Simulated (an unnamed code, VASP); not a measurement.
**Cross-check of Cu2O (Cuprite) between VASP and the unnamed code**

One calculation is typed for both programs; each brings its own data sets. How far apart do they land? The cell is taken from a series of runs on this material, whose earlier steps may have relaxed, scaled, displaced or heated it; both programs get it as it stands.

Calculated with the unnamed code; plane waves, with VASP 6.6.1 beside it; PBEsol.

**1. Set-up**

Symmetry: Pn-3m, No. 224, cubic system. The conventional cell has a = 4.165 Å, b = 4.165 Å, c = 4.165 Å, α = 90.00°, β = 90.00°, γ = 90.00°. O has 4 Cu at 1.80 Å nearest. Nearest to Cu lie 2 O at 1.80 Å. Farther neighbours and most contacts between anions are not listed.

**2. The unnamed code: zone-centre phonons, PBEsol**

The unnamed code runs on its PAW soft_1 files.

Second derivatives magnify differences that forces hide, and they need a tight electronic threshold.

The input, input.yaml:

```yaml
crystal:
  lattice:
    - [4.1650207364, 0.0, 0.0]
    - [0.0, 4.1650207364, 0.0]
    - [0.0, 0.0, 4.1650207364]
  atoms:
    - { symbol: O, position: [0.0, 0.0, 0.0] }
    - { symbol: O, position: [0.5, 0.5, 0.5] }
    - { symbol: Cu, position: [0.25, 0.25, 0.25] }
    - { symbol: Cu, position: [0.25, 0.75, 0.75] }
    - { symbol: Cu, position: [0.75, 0.75, 0.25] }
    - { symbol: Cu, position: [0.75, 0.25, 0.75] }
kpoints:
  mp_grid: { grid: [8, 8, 8] }
hamiltonian:
  xc: pbesol
  pseudopotentials: { kind: paw, paw: { folder: soft_1 }, xc_functional: pbe }
scf:
  occupations: { method: fixed }
output:
  eigenvalues: true
phonons:
  method: dfpt
  dielectric: true
  rigid_motions: translations
```

Started as:

```
$ dft run input.yaml --threads 4 --pin off --max-ram 16384MiB --backend cpu --events-out ev --progress --plain --runs-dir out
```

Numbers of over 12 decimals in the logs are rounded to 6 here.

The program printed:

```text
Engine: dft, aarch64-unknown-linux-gnu
Pseudopotentials: kind: paw
Pseudopotential: O, paw, valence charge 6, recommended cutoff 420 eV (normal), soft_1/O.paw
Pseudopotential: Cu, paw, valence charge 19, recommended cutoff 420 eV (normal), soft_1/Cu.paw
Functional definition: PBEsol
  exchange = pbesol_x
  correlation = pbesol_c
Crystal: 6 atoms, lattice volume = 72.252 Å³
Basis set: ecut = 420 eV, 1365 PW (Γ), exchange–correlation on 60×60×60 points (8 copies of the dense FFT grid, shifted against one another)
Bands: 53, of which v1, the nominal top of the filled ones, is band 44 counted from 1 (43 counted from 0)
Symmetry: 48 space group operations
k-points: 150 of 512 (irreducible under 2 space group operations, time reversal used)
Non-local potential: O, projectors of the file, l = 0: 2, l = 1: 2, l = 2: 1
Non-local potential: Cu, projectors of the file, l = 0: 3, l = 1: 2, l = 2: 3, l = 3: 1
PAW form: soft (Blöchl's): semilocal exchange-correlation on the pseudo side does not see the compensation charge
PAW frozen core: O, regenerated for the run's functional, and the local potential with it (the file was generated under x = pbe(κ = 0.804, μ = 0.219515), c = pbe(β = 0.066725))
PAW frozen core: Cu, regenerated for the run's functional, and the local potential with it (the file was generated under x = pbe(κ = 0.804, μ = 0.219515), c = pbe(β = 0.066725))
PAW one-centre angular grid: O, 110 points (default); XC on 64 Gauss nodes
PAW one-centre angular grid: Cu, 590 points (default); XC on 64 Gauss nodes
Initial density: superposition of atomic densities (chi_scale 0.1, normalization cell, long waves kept (reshape's long-wave potential 0.00 eV rms))
Initial wavefunctions: pseudopotential atomic-orbital guess
Functional: x = pbesol(κ = 0.804, μ = 0.123457), c = pbesol(β = 0.046)
SCF iter   1: F=—  HF=-27474.169736 eV  |F-HF|=—  |Δ(HF+E_count)|=         —  Δρ=9.05e-2  dr2=3.00e0  ethr=3.10e-3  ⟨swp⟩=4.0  Hψ=21459  notcnv=0  defer=774
preconditioner: auto → Resta (q_TF=auto, 2.819 Å⁻¹)  ε∞=11.3  [insulator: Δε(μ)=0.283 eV  Ē_g=10.206 eV  n_scr=26 (ndim 8)  ℏωp=32.7 eV  f_vac=0.000  ε∞_Penn≈11.3]
SCF iter   2: F=—  HF=-27473.974402 eV  |F-HF|=—  |Δ(HF+E_count)|=   1.95e-1  Δρ=2.61e-2  dr2=1.68e-1  ethr=3.10e-3  ⟨swp⟩=2.3  Hψ=13463  notcnv=0  defer=855
SCF iter   3: F=—  HF=-27474.038664 eV  |F-HF|=—  |Δ(HF+E_count)|=   6.43e-2  Δρ=4.41e-2  dr2=7.62e-1  ethr=1.91e-4  ⟨swp⟩=2.2  Hψ=14506  notcnv=0  defer=967
SCF iter   4: F=—  HF=-27473.928238 eV  |F-HF|=—  |Δ(HF+E_count)|=   1.10e-1  Δρ=6.66e-3  dr2=1.72e-2  ethr=1.91e-4  ⟨swp⟩=2.0  Hψ=15431  notcnv=0  defer=1000
SCF iter   5: F=—  HF=-27473.917795 eV  |F-HF|=—  |Δ(HF+E_count)|=   1.04e-2  Δρ=2.55e-3  dr2=2.53e-3  ethr=1.96e-5  ⟨swp⟩=2.0  Hψ=13813  notcnv=0  defer=1035
SCF iter   6: F=—  HF=-27473.921187 eV  |F-HF|=—  |Δ(HF+E_count)|=   3.39e-3  Δρ=9.25e-4  dr2=5.70e-4  ethr=2.88e-6  ⟨swp⟩=2.0  Hψ=11723  notcnv=0  defer=1034
SCF iter   7: F=—  HF=-27473.921189 eV  |F-HF|=—  |Δ(HF+E_count)|=   1.88e-6  Δρ=2.25e-4  dr2=3.12e-5  ethr=6.48e-7  ⟨swp⟩=3.0  Hψ=11719  notcnv=0  defer=543
SCF iter   8: F=—  HF=-27473.921201 eV  |F-HF|=—  |Δ(HF+E_count)|=   1.14e-5  Δρ=1.14e-4  dr2=4.85e-6  ethr=3.55e-8  ⟨swp⟩=2.1  Hψ=11421  notcnv=0  defer=452
SCF iter   9: F=—  HF=-27473.921201 eV  |F-HF|=—  |Δ(HF+E_count)|=   1.89e-8  Δρ=1.06e-5  dr2=6.76e-8  ethr=5.51e-9  ⟨swp⟩=2.5  Hψ=10712  notcnv=0  defer=452
SCF iter  10: F=—  HF=-27473.921201 eV  |F-HF|=—  |Δ(HF+E_count)|=   9.62e-9  Δρ=4.24e-6  dr2=1.30e-8  ethr=7.68e-11  ⟨swp⟩=1.5  Hψ=8448  notcnv=0  defer=452
SCF iter  11: F=—  HF=-27473.921201 eV  |F-HF|=—  |Δ(HF+E_count)|=  4.44e-10  Δρ=4.34e-7  dr2=1.05e-10  ethr=1.47e-11  ⟨swp⟩=2.0  Hψ=9695  notcnv=0  defer=452
SCF iter  12: F=-27473.921201 eV  HF=-27473.921201 eV  |F-HF|=7.28e-12  |Δ(HF+E_count)|=  5.09e-11  Δρ=1.75e-7  dr2=1.28e-11  ethr=1.00e-12  ⟨swp⟩=10.9  Hψ=38722  notcnv=0
SCF 1 converged in 12 iterations: F = -27473.921201 eV  dr2 = 1.28e-11
  greatest PAW one-centre occupation: 1.000 electrons in one spin orbital (limit 2), on the Cu atom at site 5 (counted from 0), in its partial waves of l = 0
DFPT response loops at Γ: preconditioner auto → Resta (q_TF=auto, 2.819 Å⁻¹)  ε∞=9.5 (no band partly filled); β = 1.00, the filter's whole step (`scf.mixing.beta` (0.50) is not read by the response loops at its default; to damp them type it under 1.00, their step now; it binds the ground state too); Broyden in place of MSR1
── the response to a field inside a basis, on 12×12×12 k-points: an SCF that follows is theirs, and a resumed run solves both again ──
Bands: 45, of which v1, the nominal top of the filled ones, is band 44 counted from 1 (43 counted from 0)
k-points: 56
Initial density: handed on by an earlier stage of this run
Initial wavefunctions: pseudopotential atomic-orbital guess (no wavefunctions were taken with the density)
Eigensolver: Dense (56 Hₖ)
SCF iter   1: F=—  HF=-27473.841568 eV  |F-HF|=—  |Δ(HF+E_count)|=         —  Δρ=3.62e-4  dr2=2.90e-5  ethr=1.00e-1
preconditioner: auto → Resta (q_TF=auto, 2.819 Å⁻¹)  ε∞=27.2  [insulator: Δε(μ)=0.674 eV  Ē_g=6.386 eV  n_scr=26 (ndim 8)  ℏωp=32.7 eV  f_vac=0.008  ε∞_Penn≈27.2]
SCF iter   2: F=—  HF=-27473.841607 eV  |F-HF|=—  |Δ(HF+E_count)|=   3.93e-5  Δρ=8.28e-4  dr2=2.54e-4  ethr=3.30e-8
SCF iter   3: F=—  HF=-27473.841612 eV  |F-HF|=—  |Δ(HF+E_count)|=   4.67e-6  Δρ=2.79e-4  dr2=2.59e-5  ethr=3.30e-8
SCF iter   4: F=—  HF=-27473.841577 eV  |F-HF|=—  |Δ(HF+E_count)|=   3.53e-5  Δρ=6.61e-5  dr2=7.99e-7  ethr=2.94e-8
SCF iter   5: F=—  HF=-27473.841581 eV  |F-HF|=—  |Δ(HF+E_count)|=   4.08e-6  Δρ=2.79e-5  dr2=3.20e-7  ethr=9.09e-10
SCF iter   6: F=-27473.841581 eV  HF=-27473.841581 eV  |F-HF|=6.23e-9  |Δ(HF+E_count)|=   1.40e-7  Δρ=9.77e-6  dr2=4.87e-8  ethr=3.64e-10
SCF 1 converged in 6 iterations: F = -27473.841581 eV  dr2 = 4.87e-8
DFPT response loops at Γ: preconditioner auto → Resta (q_TF=auto, 2.819 Å⁻¹)  ε∞=9.4 (no band partly filled); β = 1.00, the filter's whole step (`scf.mixing.beta` (0.50) is not read by the response loops at its default; to damp them type it under 1.00, their step now; it binds the ground state too); Broyden in place of MSR1
WARN: field response: ε∞ stands inside a basis, on 12×12×12 points; the force constants stand on the 8×8×8 k-mesh, whose period is 8.48 times the interband length at k = (0.0000, 0.0000, 0.0000), direct gap 0.659 eV, under 14: take them and everything formed from them as unconverged, and compare with a denser kpoints.mp_grid
SCF converged after 12 iterations
Free energy (F): -27473.921201 eV
Harris-Foulkes:  -27473.921201 eV  (|F-HF|=7.28e-12)
Internal energy: -27473.921201 eV  (E = F + TS)
E sigma→0 (E₀):  -27473.921201 eV
Fermi energy:    11.762635 eV
--- Per-component energies (eV) ---
  E_band       = -1782.040710
  E_kinetic    = 1381.574487
  E_local      = -21075.718754  (includes V_loc(G=0)·N_el)
  E_nonlocal   = 3691.506139
  E_hartree    = 8906.898878
  E_xc         = -410.842193
  E_vxc        = -530.645275  (∫ρ·V_xc dr)
  E_paw        = -7438.626784  (= ΣΔE_a)
  E_vpaw       = -3062.560545  (= ΣTr[D̂ρ^β])
  E_aug_tail   = 0.006084  (compensation charges beyond the density's cutoff)
  E_ewald      = -12529.614444
  E_core_change = 0.895386  (= ΣΔE_core)
  E_smearing   = -0.000000  (= −TS)
  E_closure    = -0.000000  (closes the sum)
  Σ components = -27473.921201   (vs F -27473.921201, Δ=0.00e0)
--- Band table (eV; the first three rows and the last of 150) ---
  k-point 0: bands = [... 40 lower, 10.0485, 11.7626, 11.7626, 11.7626, 12.4221, 12.6669, 12.6669, 20.0342, ... 5 higher]
  k-point 1: bands = [... 40 lower, 10.0308, 11.0287, 11.7191, 11.7191, 12.5605, 12.9525, 13.4602, 19.6645, ... 5 higher]
  k-point 2: bands = [... 40 lower, 10.0477, 10.1804, 11.5943, 11.5943, 12.9549, 13.6792, 14.3338, 18.7834, ... 5 higher]
  k-point 149: bands = [... 40 lower, 10.6861, 11.1373, 11.1373, 11.1373, 14.0226, 14.0226, 14.0226, 16.8407, ... 5 higher]
--- Phonons (Γ-DFPT): 2 representative perturbations + reference, on 150 of 512 k-points (Σ response iterations 8) ---
  k mesh reduced under 2 symmetry operations, with k and −k counted as one. Each operation leaves every solved perturbation unchanged. A smaller set is not considered because the run solves the response to a homogeneous field
  ASR residual: 9.735e-5 → 0.000e0 eV/Å²; symmetrization residual: 1.456e-6 eV/Å²
  ASR residual per site (eV/Å²): 4.06e-6 4.06e-6 9.73e-5 9.73e-5 9.73e-5 9.73e-5
  Γ frequencies (cm⁻¹): 0.00 0.00 0.00 63.30 63.30 63.30 88.10 88.10 140.37 140.37 140.37 384.48 565.98 565.98 565.98 694.54 694.54 694.54
  ε∞ (high-frequency dielectric tensor):
       10.340568     0.000000     0.000000
        0.000000    10.340568     0.000000
        0.000000     0.000000    10.340568
  ε⁰ (static dielectric tensor: ions relaxed, cell fixed):
       11.450089    -0.000000    -0.000000
       -0.000000    11.450089    -0.000000
       -0.000000    -0.000000    11.450089
  ε⁰ − ε∞ (ionic part):
        1.109521    -0.000000    -0.000000
       -0.000000     1.109521    -0.000000
       -0.000000    -0.000000     1.109521
  softest optical mode at Γ: 63.30 cm⁻¹; the repairs (sum rule, projections) moved no ω² at Γ by more than (0.94 cm⁻¹)²
  Born effective charges Z* (e; rows j = field, columns β = displacement):
    site 0:
        -1.70242    0.00000    0.00000
         0.00000   -1.70242    0.00000
         0.00000   -0.00000   -1.70242
    site 1:
        -1.70242    0.00000    0.00000
         0.00000   -1.70242    0.00000
         0.00000    0.00000   -1.70242
    site 2:
         0.85121    0.37230    0.37230
         0.37230    0.85121    0.37230
         0.37230    0.37230    0.85121
    site 3:
         0.85121   -0.37230   -0.37230
        -0.37230    0.85121    0.37230
        -0.37230    0.37230    0.85121
    site 4:
         0.85121    0.37230   -0.37230
         0.37230    0.85121   -0.37230
        -0.37230   -0.37230    0.85121
    site 5:
[...]
Z* charge neutrality: 1.523e-3 e pre-enforcement
  solved inside a basis spanned on kpoints, on 12×12×12 k-points transformed towards the longest dipole: ε∞ is read to err by 3.0e-2, Z* by 2.0e-2 e (field_mesh: kpoints solves on kpoints); Z* is corrected for what the basis lacks
  optical modes at Γ without the LO–TO term, one row a degenerate level:
      ω (cm⁻¹)  modes    IR ((D/Å)²/amu)
[...]
optical modes at Γ + LO–TO along q̂ = [1.0000, 0.0000, 0.0000]:
      ω (cm⁻¹)  modes    IR ((D/Å)²/amu)
[...]
optical modes at Γ + LO–TO along q̂ = [0.0000, 1.0000, 0.0000]:
      ω (cm⁻¹)  modes    IR ((D/Å)²/amu)
[...]
optical modes at Γ + LO–TO along q̂ = [0.0000, 0.0000, 1.0000]:
      ω (cm⁻¹)  modes    IR ((D/Å)²/amu)
         63.30      3             0.0000
         88.10      2             0.0000
        140.37      2             0.7085
        143.74      1             0.3161
        384.48      1             0.0000
        565.98      3             0.0000
        694.54      2            18.9183
        713.76      1             9.4972
```

Elapsed: 2.3 min, on 4 threads of Arm Neoverse V1, shared host; peak memory 2.4 GiB.

Reading the cycles: dr2 is the Hartree energy of the density residual (eV), the measure of convergence; HF is the Harris–Foulkes estimate of the energy, which meets the free energy F at convergence.

(Continued in part 2 of 3.)

[Lines on the potential files, build, host, timing and source positions are cut from VASP's logs without a mark.]

[Logs are printed without paths, hosts, clocks, repeated set-up lines and the standing remarks that a program may print on its own settings, such as how far it seeks lower states.]

[Hosts, paths, dates, database ids (printed as entryN), source tags and the programs' standing remarks are cut or masked in the printed files.]

[VASP runs that did not converge can be left out without a line of their own.]
